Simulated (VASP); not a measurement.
HgPd3, 12 atoms in the cell. The cell holds a slab with vacuum, 12 atoms: a = 4.016 Å, b = 4.016 Å, c = 25.072 Å, α = 90.00°, β = 90.00°, γ = 90.00°.  The cell isn't the ideal one: the (0 0 1) slab of HgPd3, cut from the database cell, not relaxed.

* Program: VASP 6.6.1
* Task: work function
* Functional: PBE
* Potentials or basis: VASP PAW PBE potentials, release 64 (Pd, Hg)
* Cutoff: 520 eV
* k mesh: 7 × 7 × 1
* Occupations: gaussian, width 0.05 eV
* Spin: no spin polarisation
* Dipole correction: yes
* Further INCAR settings: ALGO = Fast; EDIFF = 1e-07

Potentials or basis: VASP PAW PBE potentials, release 64 (Pd, Hg).

Command:

```sh
$ cat potpaw_PBE.64/Pd/POTCAR potpaw_PBE.64/Hg/POTCAR > POTCAR
$ mpirun -np 1 vasp_std > vasp.out
```

Hardware: 1 thread of Intel(R) Xeon(R) 6975P-C (Granite Rapids), with other jobs on the host.

Task: Estimate the wall time of this run.

Result: Wall time 7.7 min on 1 thread of Intel(R) Xeon(R) 6975P-C (Granite Rapids) (shared host), peak memory 0.54 GiB. Counts: scf iterations 33, k points 10.
